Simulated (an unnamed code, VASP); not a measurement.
# PH6NO4: VASP beside the unnamed code

Wanted: the spread between two codes on one cell, functional and k mesh. The cell is taken from a series of runs on this material, whose earlier steps may have relaxed, scaled, displaced or heated it; both programs get it as it stands.

Calculated with the unnamed code; plane waves, with VASP 6.6.1 beside it; PBEsol.

### 1. Starting point

The structure is tetragonal, space group I-42d (No. 122). Conventional cell: a = 7.499 Å, b = 7.499 Å, c = 7.548 Å, α = 90.00°, β = 90.00°, γ = 90.00°. Nearest to H lie 1 N at 1.04 Å. Nearest to H lie 2 O at 1.22 Å. Nearest to P lie 4 O at 1.55 Å. N has 4 H at 1.04 Å nearest. Nearest to O lie 1 H at 1.22 Å and 1 P at 1.55 Å. Farther neighbours and most contacts between anions are not listed.

### 2. VASP: dielectric response, PBEsol

The response to a field tests empty states and converges slowly with the mesh.

Lines of VASP's logs that name or quote its potential files are left out.

Input file INCAR:

```
SYSTEM = PH6NO4
PREC = Accurate
ENCUT = 520
EDIFF = 1E-08
NELM = 120
ISMEAR = 0
SIGMA = 0.01
LREAL = .FALSE.
ALGO = Normal
GGA = PS
NBANDS = 64
LORBIT = 11
LWAVE = .FALSE.
LCHARG = .FALSE.
ISIF = 2
LEPSILON = .TRUE.
LASPH = .TRUE.
GGA_COMPAT = .FALSE.
EFERMI = MIDGAP
KPAR = 4
```

Input file POSCAR:

```
PH6NO4
1.0
   -3.7495000000      3.7495000000      3.7740000000
    3.7495000000     -3.7495000000      3.7740000000
    3.7495000000      3.7495000000     -3.7740000000
H P N O
12 2 2 8
Direct
    0.5934160000      0.4593430000      0.9048800000
    0.5544630000      0.6885360000      0.0951200000
    0.4385360000      0.8044630000      0.5951200000
    0.3114640000      0.4065840000      0.8659270000
    0.5406570000      0.4455370000      0.1340730000
    0.1955370000      0.7906570000      0.6340730000
    0.7297480000      0.6250000000      0.6047480000
    0.2093430000      0.8434160000      0.4048800000
    0.0202520000      0.1250000000      0.3952520000
    0.8750000000      0.2702520000      0.8952520000
    0.3750000000      0.9797480000      0.1047480000
    0.1565840000      0.5614640000      0.3659270000
    0.7500000000      0.2500000000      0.5000000000
    0.0000000000      1.0000000000      1.0000000000
    0.5000000000      0.5000000000      1.0000000000
    0.2500000000      0.7500000000      0.5000000000
    0.5530420000      0.9895030000      0.2611910000
    0.7395030000      0.8030420000      0.7611910000
    0.0418510000      0.9783120000      0.2388090000
    0.7283120000      0.2918510000      0.7388090000
    0.0104970000      0.2716880000      0.5635390000
    0.7081490000      0.4469580000      0.4364610000
    0.1969580000      0.9581490000      0.9364610000
    0.0216880000      0.2604970000      0.0635390000
```

Input file KPOINTS:

```
Automatic mesh
0
Gamma
2 2 2
0 0 0
```

PAW data sets: H, P, N and O (PBE family, release 64).

Started as:

```bash
> mpirun -np 4 vasp_std
```

Numbers of over 12 decimals in the logs are rounded to 6 here.

The program printed:

```text
[banner, memory and clock lines left out]
running    4 mpi-ranks, on    1 nodes
 distrk:  each k-point on    1 cores,    4 groups
 distr:  one band on    1 cores,    1 groups

 POSCAR found type information on POSCAR H P N O
 POSCAR found :  4 types and      24 ions
|                                                                             |
|               ----> ADVICE to this user running VASP <----                  |
|                                                                             |
|     You have a (more or less) 'large supercell' and for larger cells it     |
|     might be more efficient to use real-space projection operators.         |
|     Therefore, try LREAL= Auto in the INCAR file.                           |
|     Mind: For very accurate calculation, you might also keep the            |
|     reciprocal projection scheme (i.e. LREAL=.FALSE.).                      |
|                                                                             |

|                                                                             |
|               ----> ADVICE to this user running VASP <----                  |
|                                                                             |
|     You enforced a specific xc type in the INCAR file but a different       |
|     [... a line on the potential file left out ...]
|     I HOPE YOU KNOW WHAT YOU ARE DOING!                                     |
|                                                                             |

 LDA part: xc-table for (Slater+PW92), standard interpolation
 POSCAR, INCAR and KPOINTS ok, starting setup
 FFT: planning ... GRIDC
 FFT: planning ... GRID_SOFT
 FFT: planning ... GRID
 WAVECAR not read
 entering main loop
       N       E                     dE             d eps       ncg     rms          rms(c)
DAV:   1     0.425031973459E+03    0.42503E+03   -0.40380E+04   512   0.115E+03
DAV:   2    -0.119116147820E+03   -0.54415E+03   -0.52222E+03   624   0.276E+02
DAV:   3    -0.152472473953E+03   -0.33356E+02   -0.33131E+02   656   0.695E+01
DAV:   4    -0.152841980736E+03   -0.36951E+00   -0.36872E+00   656   0.813E+00
DAV:   5    -0.152846961547E+03   -0.49808E-02   -0.49792E-02   640   0.903E-01    0.329E+01
DAV:   6    -0.140748764652E+03    0.12098E+02   -0.32532E+01   624   0.228E+01    0.166E+01
DAV:   7    -0.140522366986E+03    0.22640E+00   -0.22844E+00   592   0.538E+00    0.616E+00
DAV:   8    -0.140434833994E+03    0.87533E-01   -0.13922E-01   648   0.180E+00    0.191E+00
DAV:   9    -0.140442039909E+03   -0.72059E-02   -0.42198E-02   600   0.891E-01    0.256E-01
DAV:  10    -0.140447146226E+03   -0.51063E-02   -0.29049E-03   568   0.232E-01    0.121E-01
DAV:  11    -0.140448704481E+03   -0.15583E-02   -0.10528E-03   600   0.129E-01    0.567E-02
DAV:  12    -0.140448831369E+03   -0.12689E-03   -0.14234E-04   632   0.631E-02    0.160E-02
DAV:  13    -0.140448850626E+03   -0.19257E-04   -0.32950E-05   592   0.258E-02    0.891E-03
DAV:  14    -0.140448853565E+03   -0.29396E-05   -0.47811E-06   616   0.921E-03    0.313E-03
DAV:  15    -0.140448854323E+03   -0.75764E-06   -0.85773E-07   584   0.540E-03    0.192E-03
DAV:  16    -0.140448854440E+03   -0.11682E-06   -0.18322E-07   592   0.222E-03    0.507E-04
DAV:  17    -0.140448854464E+03   -0.24284E-07   -0.30944E-08   600   0.686E-04    0.484E-04
DAV:  18    -0.140448854459E+03    0.53615E-08   -0.53579E-09   464   0.399E-04
   1 F= -.14044885E+03 E0= -.14044885E+03  d E =0.000000E+00
 Linear response reoptimize wavefunctions to high precision
DAV:   1    -0.140448854458E+03    0.10577E-08   -0.25475E-09   328   0.196E-04
DAV:   2    -0.140448854457E+03    0.19918E-09   -0.26203E-10   328   0.604E-05
DAV:   3    -0.140448854457E+03   -0.15098E-09   -0.79588E-11   328   0.226E-05
 Linear response G [H, r] |phi>, progress :
  Direction:   1
       N       E                     dE             d eps       ncg     rms
RMM:   1    -0.346139358799E+03   -0.34614E+03    0.10883E+01  1255   0.874E+01
RMM:   2    -0.290094173346E+03    0.56045E+02   -0.22832E+01   899   0.195E+01
RMM:   3    -0.290316096912E+03   -0.22192E+00   -0.26126E-01   935   0.188E+00
RMM:   4    -0.290323616403E+03   -0.75195E-02   -0.40371E-03  1001   0.249E-01
RMM:   5    -0.290323803688E+03   -0.18728E-03   -0.59436E-04  1009   0.435E-02
RMM:   6    -0.290323820993E+03   -0.17304E-04   -0.56183E-04  1029   0.164E-02
RMM:   7    -0.290323825293E+03   -0.43001E-05   -0.60001E-04  1032   0.131E-02
RMM:   8    -0.290323829643E+03   -0.43502E-05   -0.64410E-04  1015   0.127E-02
RMM:   9    -0.290323829777E+03   -0.13425E-06   -0.64990E-04   971   0.126E-02
RMM:  10    -0.290323828041E+03    0.17363E-05   -0.65513E-04   936   0.126E-02
[...]
RMM:   1    -0.342531664382E+03   -0.34253E+03    0.48080E+01  1246   0.873E+01
RMM:   2    -0.289948755960E+03    0.52583E+02   -0.22873E+01   892   0.194E+01
RMM:   3    -0.290165571522E+03   -0.21682E+00   -0.24537E-01   937   0.188E+00
RMM:   4    -0.290172451456E+03   -0.68799E-02   -0.33458E-03  1000   0.244E-01
RMM:   5    -0.290172627401E+03   -0.17594E-03   -0.11169E-04  1013   0.422E-02
RMM:   6    -0.290172635617E+03   -0.82156E-05   -0.13689E-05  1027   0.149E-02
RMM:   7    -0.290172635012E+03    0.60437E-06   -0.31871E-06  1031   0.116E-02
[...]
RMM:   5    -0.974202563407E+00   -0.10130E-06   -0.43942E-07   972   0.128E-03
RMM:   6    -0.974202567321E+00   -0.39131E-08   -0.26982E-07   930   0.592E-04
RMM:   7    -0.974202567484E+00   -0.16312E-09   -0.26303E-07   840   0.509E-04
RMM:   8    -0.974202567476E+00    0.75983E-11   -0.26300E-07   799   0.500E-04
RMM:   9    -0.974202567464E+00    0.12217E-10   -0.26841E-07   798   0.500E-04
RMM:  10    -0.974202567468E+00   -0.40425E-11   -0.31208E-07   814   0.500E-04
 change of polarisation eV/A/(eV/A) component  2 :     0.013     1.948    -0.028
 dielectric tensor                  component  2 :     0.011     2.661    -0.024
 Linear response to external field (no local field effect), progress :
  Direction:   3
       N       E                     dE             d eps       ncg     rms          rms(c)
RMM:   1    -0.790015445809E+00   -0.79002E+00   -0.19803E+00  1025   0.255E+00
RMM:   2    -0.801162484269E+00   -0.11147E-01   -0.16492E-02   885   0.406E-01
RMM:   3    -0.801320557068E+00   -0.15807E-03   -0.21512E-04   921   0.400E-02
RMM:   4    -0.801324006479E+00   -0.34494E-05   -0.58684E-06   957   0.613E-03
RMM:   5    -0.801324096549E+00   -0.90070E-07   -0.62493E-07   973   0.124E-03
RMM:   6    -0.801324099698E+00   -0.31493E-08   -0.47619E-07   914   0.609E-04
RMM:   7    -0.801324099992E+00   -0.29421E-09   -0.47294E-07   815   0.533E-04
RMM:   8    -0.801324100019E+00   -0.26306E-10   -0.47260E-07   784   0.526E-04
RMM:   9    -0.801324100016E+00    0.21989E-11   -0.46784E-07   792   0.525E-04
RMM:  10    -0.801324100035E+00   -0.18748E-10   -0.42863E-07   803   0.526E-04
 change of polarisation eV/A/(eV/A) component  3 :     0.000    -0.028     1.603
 dielectric tensor                  component  3 :     0.000    -0.024     2.366
 Linear response to external field, progress :
  Direction:   1
       N       E                     dE             d eps       ncg     rms          rms(c)
RMM:   1    -0.967146934503E+00   -0.96715E+00   -0.28569E+00  1530   0.287E+00
RMM:   2    -0.977848299143E+00   -0.10701E-01   -0.20283E-02  1330   0.443E-01    0.203E+00
RMM:   3    -0.912489626276E+00    0.65359E-01   -0.11936E-01  1390   0.103E+00    0.104E+00
RMM:   4    -0.918431705976E+00   -0.59421E-02   -0.17402E-02  1445   0.460E-01    0.477E-01
RMM:   5    -0.948718242699E+00   -0.30287E-01   -0.10988E-02  1391   0.340E-01    0.939E-02
RMM:   6    -0.955496792811E+00   -0.67786E-02   -0.68938E-04  1393   0.830E-02    0.273E-02
RMM:   7    -0.956098845834E+00   -0.60205E-03   -0.98186E-05  1470   0.212E-02    0.106E-02
RMM:   8    -0.956566824421E+00   -0.46798E-03   -0.51807E-05  1344   0.109E-02    0.348E-03
RMM:   9    -0.956592341278E+00   -0.25517E-04   -0.31738E-05  1501   0.299E-03    0.120E-03
RMM:  10    -0.956582258176E+00    0.10083E-04   -0.43307E-05  1366   0.188E-03    0.213E-04
RMM:  11    -0.956575474681E+00    0.67835E-05   -0.34908E-05  1536   0.637E-04    0.115E-04
RMM:  12    -0.956574260756E+00    0.12139E-05   -0.38274E-05  1477   0.585E-04    0.281E-05
RMM:  13    -0.956573520040E+00    0.74072E-06   -0.34265E-05  1430   0.509E-04    0.199E-05
RMM:  14    -0.956573421435E+00    0.98604E-07   -0.37935E-05  1377   0.501E-04    0.401E-06
 change of polarisation eV/A/(eV/A) component  1 :     1.761     0.013    -0.014
 dielectric tensor                  component  1 :     2.501     0.011    -0.012
 Linear response to external field, progress :
  Direction:   2
       N       E                     dE             d eps       ncg     rms          rms(c)
RMM:   1    -0.967146996285E+00   -0.96715E+00   -0.28569E+00  1530   0.287E+00
RMM:   2    -0.977848387258E+00   -0.10701E-01   -0.20283E-02  1333   0.443E-01    0.203E+00
RMM:   3    -0.912475065529E+00    0.65373E-01   -0.11922E-01  1390   0.103E+00    0.104E+00
RMM:   4    -0.918431796596E+00   -0.59567E-02   -0.17402E-02  1446   0.460E-01    0.477E-01
RMM:   5    -0.948717377061E+00   -0.30286E-01   -0.10979E-02  1392   0.340E-01    0.939E-02
RMM:   6    -0.955494356318E+00   -0.67770E-02   -0.66457E-04  1396   0.830E-02    0.273E-02
RMM:   7    -0.956097773834E+00   -0.60342E-03   -0.86796E-05  1471   0.212E-02    0.106E-02
RMM:   8    -0.956565428609E+00   -0.46765E-03   -0.37029E-05  1339   0.109E-02    0.348E-03
RMM:   9    -0.956591061587E+00   -0.25633E-04   -0.18163E-05  1513   0.299E-03    0.120E-03
RMM:  10    -0.956580862536E+00    0.10199E-04   -0.28545E-05  1368   0.188E-03    0.213E-04
RMM:  11    -0.956574299643E+00    0.65629E-05   -0.22439E-05  1541   0.638E-04    0.115E-04
RMM:  12    -0.956573025368E+00    0.12743E-05   -0.25209E-05  1472   0.587E-04    0.285E-05
RMM:  13    -0.956572360576E+00    0.66479E-06   -0.22734E-05  1437   0.511E-04    0.201E-05
RMM:  14    -0.956572346228E+00    0.14348E-07   -0.26192E-05  1379   0.503E-04    0.401E-06
 change of polarisation eV/A/(eV/A) component  2 :     0.013     1.761    -0.014
 dielectric tensor                  component  2 :     0.011     2.501    -0.012
 Linear response to external field, progress :
  Direction:   3
       N       E                     dE             d eps       ncg     rms          rms(c)
RMM:   1    -0.790015445613E+00   -0.79002E+00   -0.19803E+00  1281   0.255E+00
RMM:   2    -0.801162484085E+00   -0.11147E-01   -0.16492E-02  1111   0.406E-01    0.177E+00
RMM:   3    -0.742500415667E+00    0.58662E-01   -0.12517E-01  1173   0.100E+00    0.917E-01
RMM:   4    -0.748509952049E+00   -0.60095E-02   -0.18823E-02  1166   0.467E-01    0.439E-01
RMM:   5    -0.777857317022E+00   -0.29347E-01   -0.12180E-02  1157   0.356E-01    0.983E-02
RMM:   6    -0.785924019317E+00   -0.80667E-02   -0.80153E-04  1158   0.934E-02    0.417E-02
RMM:   7    -0.786628320040E+00   -0.70430E-03   -0.17452E-04  1226   0.361E-02    0.105E-02
RMM:   8    -0.787246690376E+00   -0.61837E-03   -0.30328E-05  1080   0.107E-02    0.293E-03
RMM:   9    -0.787273379446E+00   -0.26689E-04   -0.21771E-05  1252   0.249E-03    0.108E-03
RMM:  10    -0.787277136482E+00   -0.37570E-05   -0.22551E-05  1198   0.136E-03    0.249E-04
RMM:  11    -0.787273586218E+00    0.35503E-05   -0.21985E-05  1269   0.630E-04    0.132E-04
RMM:  12    -0.787270987017E+00    0.25992E-05   -0.22404E-05  1205   0.533E-04    0.272E-05
RMM:  13    -0.787270836088E+00    0.15093E-06   -0.26530E-05  1026   0.481E-04    0.781E-06
 change of polarisation eV/A/(eV/A) component  3 :     0.000    -0.028     1.432
 dielectric tensor                  component  3 :     0.000    -0.024     2.221
 Born effective charges drift removed
```

Hardware: 4 MPI ranks of Intel Xeon 6975P-C (Granite Rapids), shared host.

(Part 1 of 2 ends here.)

[Lines on the potential files, build, host, timing and source positions are cut from VASP's logs without a mark.]

[Logs are printed without paths, hosts, clocks, repeated set-up lines and the standing remarks that a program may print on its own settings, such as how far it seeks lower states.]

[Hosts, paths, dates, database ids (printed as entryN), source tags and the programs' standing remarks are cut or masked in the printed files.]

[VASP runs that did not converge can be left out without a line of their own.]
